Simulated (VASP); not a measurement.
# Mn3CuN in VASP: notebook

The runs below take Mn3CuN through single point, with PBEsol+U.

Program: VASP 6.6.1. These are calculated values, not measurements. Logs are shortened: lines on timing, memory, paths and dates and some standing lists are left out, and cuts for length are marked.

### 1 The cell of the first run

The structure is cubic, space group Pm-3m (No. 221). Conventional cell: a = 3.829 Å, b = 3.829 Å, c = 3.829 Å, α = 90.00°, β = 90.00°, γ = 90.00°. Within 2.5 Å of Mn (site symmetry 4/mmm) lie 2 N at 1.91 Å. Within 3.6 Å of Cu (site symmetry m-3m) lie 12 Mn at 2.71 Å and 8 N at 3.32 Å. N (site symmetry m-3m) has 6 Mn at 1.91 Å within 2.5 Å.

### 2 Single point, PBEsol+U, collinear spin, ferromagnetic start

File INCAR:

```
PREC     = Accurate       # precision mode
ENCUT    = 520            # plane-wave cutoff, eV
EDIFF    = 1E-6           # SCF threshold, eV
ISMEAR   = -1             # smearing method
SIGMA    = 0.1            # smearing width, eV
LREAL    = F              # projectors in reciprocal space
LASPH    = T              # aspherical terms in the spheres
NELM     = 150            # most SCF steps
ALGO     = Normal         # electronic algorithm
ISIF     = 2              # what is computed and relaxed
LWAVE    = F              # write WAVECAR
LCHARG   = T              # write CHGCAR
ISPIN    = 2              # spin polarisation
MAGMOM   = 4 4 4 0 0      # initial moments
LORBIT   = 11             # projections on sites
LMAXMIX  = 4              # l up to which the mixer works
LDAU     = T              # DFT+U
LDAUTYPE = 1            
LDAUL    = 2 -1 -1        # shell
LDAUU    = 2.9 0 0        # U, eV
LDAUJ    = 0.9 0 0      
LDAUPRINT= 1            
GGA      = PS             # functional
LELF     = T              # ELF
LVHAR    = T            
NBANDS   = 40             # bands
```

File KPOINTS:

```
regular mesh
0
Gamma
  6 6 6
```

File POSCAR:

```
Mn3CuN
1.0
    3.8288470000      0.0000000000      0.0000000000
    0.0000000000      3.8288470000      0.0000000000
    0.0000000000      0.0000000000      3.8288470000
Mn Cu N
3 1 1
Direct
    0.0000000000      0.5000000000      0.5000000000
    0.5000000000      0.5000000000      0.0000000000
    0.5000000000      0.0000000000      0.5000000000
    0.0000000000      0.0000000000      0.0000000000
    0.5000000000      0.5000000000      0.5000000000
```

Potentials or basis: VASP PAW PBE potentials, release 64 (Mn_pv, Cu, N).

On the command line:

```
$ cat potpaw_PBE.64/Mn_pv/POTCAR potpaw_PBE.64/Cu/POTCAR potpaw_PBE.64/N/POTCAR > POTCAR
$ mpirun -np 1 vasp_std > vasp.out
```

OUTCAR:

```text
PREC = Accurate
   ENCUT = 520
   EDIFF = 1E-6
   ISMEAR = -1
   LREAL = F
   LASPH = T
   NELM = 150
   ISIF = 2
   ISPIN = 2
   LORBIT = 11
   GGA = PS

 ion  position               nearest neighbor table
   1  0.000  0.500  0.500-   5 1.91   5 1.91   4 2.71   2 2.71   2 2.71   4 2.71   3 2.71   4 2.71
                             4 2.71   2 2.71   3 2.71   3 2.71   2 2.71   3 2.71
   2  0.500  0.500  0.000-   5 1.91   5 1.91   4 2.71   1 2.71   1 2.71   3 2.71   3 2.71   3 2.71
                             4 2.71   3 2.71   1 2.71   4 2.71   1 2.71   4 2.71
   3  0.500  0.000  0.500-   5 1.91   5 1.91   4 2.71   1 2.71   2 2.71   4 2.71   1 2.71   2 2.71
                             2 2.71   2 2.71   1 2.71   4 2.71   4 2.71   1 2.71
   4  0.000  0.000  0.000-   1 2.71   2 2.71   3 2.71   1 2.71   3 2.71   1 2.71   2 2.71   1 2.71
                             2 2.71   3 2.71   3 2.71   2 2.71
   5  0.500  0.500  0.500-   1 1.91   2 1.91   3 1.91   2 1.91   3 1.91   1 1.91

  LATTYP: Found a simple cubic cell.
 ALAT       =     3.8288470000

  Lattice vectors:

 A1 = (   3.8288470000,   0.0000000000,   0.0000000000)
 A2 = (   0.0000000000,   3.8288470000,   0.0000000000)
 A3 = (   0.0000000000,   0.0000000000,   3.8288470000)

Analysis of symmetry for initial positions (statically):
=====================================================================
 Subroutine PRICEL returns:
 Original cell was already a primitive cell.

 Routine SETGRP: Setting up the symmetry group for a
 simple cubic supercell.

 Subroutine GETGRP returns: Found 48 space group operations
 (whereof 48 operations were pure point group operations)
 out of a pool of 48 trial point group operations.

The static configuration has the point symmetry O_h .

Analysis of symmetry for dynamics (positions and initial velocities):
=====================================================================
 Subroutine PRICEL returns:
 Original cell was already a primitive cell.

 Routine SETGRP: Setting up the symmetry group for a
 simple cubic supercell.

 Subroutine GETGRP returns: Found 48 space group operations
 (whereof 48 operations were pure point group operations)
 out of a pool of 48 trial point group operations.

The dynamic configuration has the point symmetry O_h .

Analysis of structural, dynamic, and magnetic symmetry:
=====================================================================
 Subroutine PRICEL returns:
 Original cell was already a primitive cell.

 Routine SETGRP: Setting up the symmetry group for a
 simple cubic supercell.

 Subroutine GETGRP returns: Found 48 space group operations
 (whereof 48 operations were pure point group operations)
 out of a pool of 48 trial point group operations.

The overall configuration has the point symmetry O_h .

 Subroutine INISYM returns: Found 48 space group operations
 (whereof 48 operations are pure point group operations),
 and found     1 'primitive' translations

----------------------------------------------------------------------------------------

                                     Primitive cell

  volume of cell :      56.1312

  direct lattice vectors                    reciprocal lattice vectors
     3.828847000  0.000000000  0.000000000     0.261175231  0.000000000  0.000000000
     0.000000000  3.828847000  0.000000000     0.000000000  0.261175231  0.000000000
     0.000000000  0.000000000  3.828847000     0.000000000  0.000000000  0.261175231

  length of vectors
     3.828847000  3.828847000  3.828847000     0.261175231  0.261175231  0.261175231

  position of ions in fractional coordinates (direct lattice)
     0.000000000  0.500000000  0.500000000
     0.500000000  0.500000000  0.000000000
     0.500000000  0.000000000  0.500000000
     0.000000000  0.000000000  0.000000000
     0.500000000  0.500000000  0.500000000

  ion indices of the primitive-cell ions
   primitive index   ion index
                 1           1
                 2           2
                 3           3
                 4           4
                 5           5

----------------------------------------------------------------------------------------

 KPOINTS: regular mesh

Automatic generation of k-mesh.
[... 53 lines left out ...]
   ISTART =      0    job   : 0-new  1-cont  2-samecut
   ICHARG =      2    charge: 1-file 2-atom 10-const
   ISPIN  =      2    spin polarized calculation?
   LNONCOLLINEAR =      F non collinear calculations
   LSORBIT =      F    spin-orbit coupling
   LASPH  =      T    aspherical Exc in radial PAW
   ENCUT  =  520.0 eV  38.22 Ry    6.18 a.u.   7.12  7.12  7.12*2*pi/ulx,y,z
   NELM   =    150;   NELMIN=  2; NELMDL= -5     # of ELM steps
   EDIFF  = 0.1E-05   stopping-criterion for ELM
   LREAL  =      F    real-space projection
   EDIFFG = 0.1E-04   stopping-criterion for IOM
   NSW    =      0    number of steps for IOM
   IBRION =     -1    ionic relax: 0-MD 1-quasi-New 2-CG
   NFREE  =      0    steps in history (QN), initial steepest desc. (CG)
   ISIF   =      2    stress and relaxation
   ISYM   =      2    0-nonsym 1-usesym 2-fastsym
   POTIM  = 0.5000    time-step for ionic-motion
   TEBEG  =    0.0;   TEEND  =   0.0 temperature during run
   PSTRESS=    0.0 pullay stress
   NELECT =      55.0000    total number of electrons
   NUPDOWN=      -1.0000    fix difference up-down
   EMIN   =  10.00;   EMAX   =-10.00  energy-range for DOS
   EFERMI =   0.00;   METHOD = LEGACY
   ISMEAR =    -1;   SIGMA  =   0.10  broadening in eV -4-tet -1-fermi 0-gaus
   EFERMI_NEDOS =   21; number of points for ismear=-14 and -15
   IALGO  =     38    algorithm
   IMIX   =      4    mixing-type and parameters
     AMIX     =   0.40;   BMIX     =  1.00
     AMIX_MAG =   1.60;   BMIX_MAG =  1.00
  volume/ion in A,a.u.               =      11.23        75.76
  Fermi-wavevector in a.u.,A,eV,Ry     =   1.626027  3.072745 35.973305  2.643963
  Thomas-Fermi vector in A             =   2.719053
   LORBIT       =     11    0 simple, 1 ext, 2 COOP (PROOUT), +10 PAW based schemes
 LDA+U is selected, type is set to LDAUTYPE =  1
   angular momentum for each species LDAUL =     2   -1   -1
   U (eV)           for each species LDAUU =   2.9  0.0  0.0
   J (eV)           for each species LDAUJ =   0.9  0.0  0.0
   GGA     = PS    functional components
   LHFCALC =     F    Hartree Fock is set to
   AEXX    =    0.0000 exact exchange contribution
   IVDW    =     0    specifies the selected vdW correction
   LEPSILON=     F    determine dielectric tensor
   LRPA    =     F    only Hartree local field effects (RPA)
 spin polarized calculation
  energy-cutoff  :      520.00
  volume of cell :       56.13
 maximum number of plane-waves:      1532
   NGX = 15   NGY = 15   NGZ = 15

 number of electron      54.9999951 magnetization       9.8892520

atom =   1  type =  1  l = 2

 onsite density matrix

spin component  1
[... 83 lines left out ...]
  o =  0.0572  v =  0.0000  0.0000  0.0000  0.0000  0.0000 -0.0000 -0.0000  0.8660 -0.0000 -0.5000      0.0000  0.0000  0.0000  0.0000  0.0000  0.0000  0.0000  0.0000  0.0000  0.0000
  o =  0.1619  v =  0.0000  0.0000  0.0000  0.0000  0.0000 -0.0084  1.0000  0.0000  0.0000 -0.0000      0.0000  0.0000  0.0000  0.0000  0.0000  0.0000  0.0000  0.0000  0.0000  0.0000
  o =  0.1619  v =  0.0000  0.0000  0.0000  0.0000  0.0000  1.0000  0.0084  0.0000 -0.0000  0.0000      0.0000  0.0000  0.0000  0.0000  0.0000  0.0000  0.0000  0.0000  0.0000  0.0000
  o =  0.2090  v =  0.0000  0.0000  0.0000  0.0000  0.0000  0.0000 -0.0000 -0.0000  1.0000 -0.0000      0.0000  0.0000  0.0000  0.0000  0.0000  0.0000  0.0000  0.0000  0.0000  0.0000
  o =  0.2768  v =  0.0000  0.0000  0.0000  0.0000  0.0000 -0.0000  0.0000  0.5000  0.0000  0.8660      0.0000  0.0000  0.0000  0.0000  0.0000  0.0000  0.0000  0.0000  0.0000  0.0000
  o =  0.6910  v =  0.0000  0.0000  0.5000 -0.0000  0.8660  0.0000  0.0000  0.0000  0.0000  0.0000      0.0000  0.0000  0.0000  0.0000  0.0000  0.0000  0.0000  0.0000  0.0000  0.0000
  o =  0.8750  v =  0.0000 -0.0000  0.0000  1.0000 -0.0000  0.0000  0.0000  0.0000  0.0000  0.0000      0.0000  0.0000  0.0000  0.0000  0.0000  0.0000  0.0000  0.0000  0.0000  0.0000
  o =  0.8987  v =  0.0000 -1.0000 -0.0000 -0.0000  0.0000  0.0000  0.0000  0.0000  0.0000  0.0000      0.0000  0.0000  0.0000  0.0000  0.0000  0.0000  0.0000  0.0000  0.0000  0.0000
  o =  0.8987  v =  1.0000  0.0000  0.0000  0.0000  0.0000  0.0000  0.0000  0.0000  0.0000  0.0000      0.0000  0.0000  0.0000  0.0000  0.0000  0.0000  0.0000  0.0000  0.0000  0.0000
  o =  0.9008  v =  0.0000 -0.0000  0.8660 -0.0000 -0.5000  0.0000  0.0000  0.0000  0.0000  0.0000      0.0000  0.0000  0.0000  0.0000  0.0000  0.0000  0.0000  0.0000  0.0000  0.0000

 number of electron      54.9999955 magnetization      10.3084028

 Free energy of the ion-electron system (eV)
  ---------------------------------------------------
  ext. energy  EPLUGINS =         0.00000000
  ---------------------------------------------------
  free energy    TOTEN  =       -38.27269607 eV

  energy without entropy =      -38.21834958  energy(sigma->0) =      -38.24552283

 E-fermi :   8.6682     XC(G=0): -12.9865

 val. band max:        8.5416594180   @ k =   0.3333   0.1667   0.1667
 cond. band min:       8.6732302437   @ k =   0.3333   0.3333   0.3333
 fundamental gap:      0.1315708257
 Fermi energy:         8.6682345003

 spin component 1

 k-point     1 :       0.0000    0.0000    0.0000
  band No.  band energies     occupation
      1     -41.1125      1.00000
      2     -41.1125      1.00000
      3     -41.1125      1.00000
      4     -40.8758      1.00000
      5     -40.8758      1.00000
      6     -40.8758      1.00000
[... 829 lines left out ...]
     38      17.6561      0.00000
     39      17.6561      0.00000
 Fermi energy:         8.6682345003

 spin component 2

 k-point     1 :       0.0000    0.0000    0.0000
  band No.  band energies     occupation
      1     -37.6880      1.00000
      2     -37.6880      1.00000
      3     -37.6880      1.00000
      4     -37.1485      1.00000
      5     -37.1485      1.00000
      6     -37.1485      1.00000
[... 829 lines left out ...]
     38      18.9875      0.00000
     39      19.0357      0.00000
 [bands above 39 left out]

------------------------ aborting loop because EDIFF is reached ----------------------------------------

  FORCE on cell =-STRESS in cart. coord.  units (eV):
  Direction    XX          YY          ZZ          XY          YZ          ZX
  --------------------------------------------------------------------------------------
  -------------------------------------------------------------------------------------
  Total        4.0384325      4.0384325      4.0384325      0.0000000     -0.0000000      0.0000000
  in kB      115.2708166    115.2708166    115.2708166      0.0000000     -0.0000000      0.0000000
  external PRESSURE =     115.2708166 kB  Pullay stress =       0.0000000 kB

 VOLUME and BASIS-vectors are now :
 -----------------------------------------------------------------------------
  energy-cutoff  :      520.00
  volume of cell :       56.13
      direct lattice vectors                 reciprocal lattice vectors
     3.828847000  0.000000000  0.000000000     0.261175231  0.000000000  0.000000000
     0.000000000  3.828847000  0.000000000     0.000000000  0.261175231  0.000000000
     0.000000000  0.000000000  3.828847000     0.000000000  0.000000000  0.261175231

 POSITION                                       TOTAL-FORCE (eV/Angst)
 -----------------------------------------------------------------------------------
      0.00000      1.91442      1.91442         0.000000      0.000000      0.000000
      1.91442      1.91442      0.00000         0.000000      0.000000      0.000000
      1.91442      0.00000      1.91442         0.000000      0.000000      0.000000
      0.00000      0.00000      0.00000         0.000000      0.000000      0.000000
      1.91442      1.91442      1.91442         0.000000      0.000000      0.000000
 -----------------------------------------------------------------------------------
    total drift:                                0.000000      0.000000      0.000000

  FREE ENERGIE OF THE ION-ELECTRON SYSTEM (eV)
  ---------------------------------------------------
  free  energy   TOTEN  =       -38.2726960737 eV

  energy  without entropy=      -38.2183495781  energy(sigma->0) =      -38.24552283

 total charge

# of ion       s       p       d       tot
------------------------------------------
    1        0.327   6.355   5.101  11.783
    2        0.327   6.355   5.101  11.783
    3        0.327   6.355   5.101  11.783
    4        0.459   0.441   9.102  10.002
    5        1.240   2.591   0.000   3.830
--------------------------------------------------
tot          2.680  22.097  24.404  49.181

 magnetization (x)

# of ion       s       p       d       tot
------------------------------------------
    1        0.012   0.012   3.392   3.415
    2        0.012   0.012   3.392   3.415
    3        0.012   0.012   3.392   3.415
    4       -0.066  -0.107   0.249   0.076
    5       -0.016  -0.065   0.000  -0.081
--------------------------------------------------
tot         -0.047  -0.136  10.424  10.241
```

Run time: 38 s. Hardware: 1 thread of Intel Xeon 6975P-C (Granite Rapids), shared host; peak memory 0.21 GiB.

Results:

| Item | Value |
| --- | --- |
| Free energy | -38.2727 eV |
| Pressure | 11.5 GPa |
| Net moment | 10.31 μB per cell |
| Site moments | Mn +3.42; Cu +0.08; N -0.08 μB |
| Valence electrons inside the program's atomic spheres | Mn 11.78; Cu 10.00; N 3.83 |

Levels at points of the mesh, in eV from the Fermi level:
Spin up:
```
           k point  band 30  band 31  band 32  band 33  band 34  band 35  band 36  band 37
(0.00, 0.00, 0.00)    -1.62    -1.55    -1.55    -1.55     2.18     4.00     4.00     4.00
(0.50, 0.00, 0.00)    -1.64    -1.54    -1.14    -1.14     2.24     3.12     5.77     5.77
(0.50, 0.50, 0.00)    -1.09    -0.67    -0.67    -0.31    -0.24     4.55     4.67     4.67
(0.50, 0.50, 0.50)    -1.63    -1.10    -1.10    -1.10     1.49     1.49     1.49     3.51
```
Spin down:
```tsv
k point	band 20	band 21	band 22	band 23	band 24	band 25
(0.00, 0.00, 0.00)	-0.52	-0.52	-0.52	0.37	0.37	1.67
(0.50, 0.00, 0.00)	-2.55	-0.78	-0.78	-0.59	1.28	1.50
(0.50, 0.50, 0.00)	-2.06	-2.06	-0.54	0.86	0.86	1.10
(0.50, 0.50, 0.50)	-0.79	-0.79	-0.79	0.86	0.86	0.86
```

Eigenvalues of the final occupation matrices:
```
    site  spin  trace               eigenvalues
site 1 d     1   4.26  0.69 0.88 0.90 0.90 0.90
site 1 d     2   0.87  0.06 0.16 0.16 0.21 0.28
site 2 d     1   4.26  0.69 0.88 0.90 0.90 0.90
site 2 d     2   0.87  0.06 0.16 0.16 0.21 0.28
site 3 d     1   4.26  0.69 0.87 0.90 0.90 0.90
site 3 d     2   0.87  0.06 0.16 0.16 0.21 0.28
```

Caveat: the cell stands under pressure; the PAW data sets were made with another functional, which shifts forces and pressure a little; the run started ferromagnetic, and an antiferromagnetic order may lie lower in energy. The state reached can hang on the start; a lower one may exist.

(Part 1 of 2 ends here.)
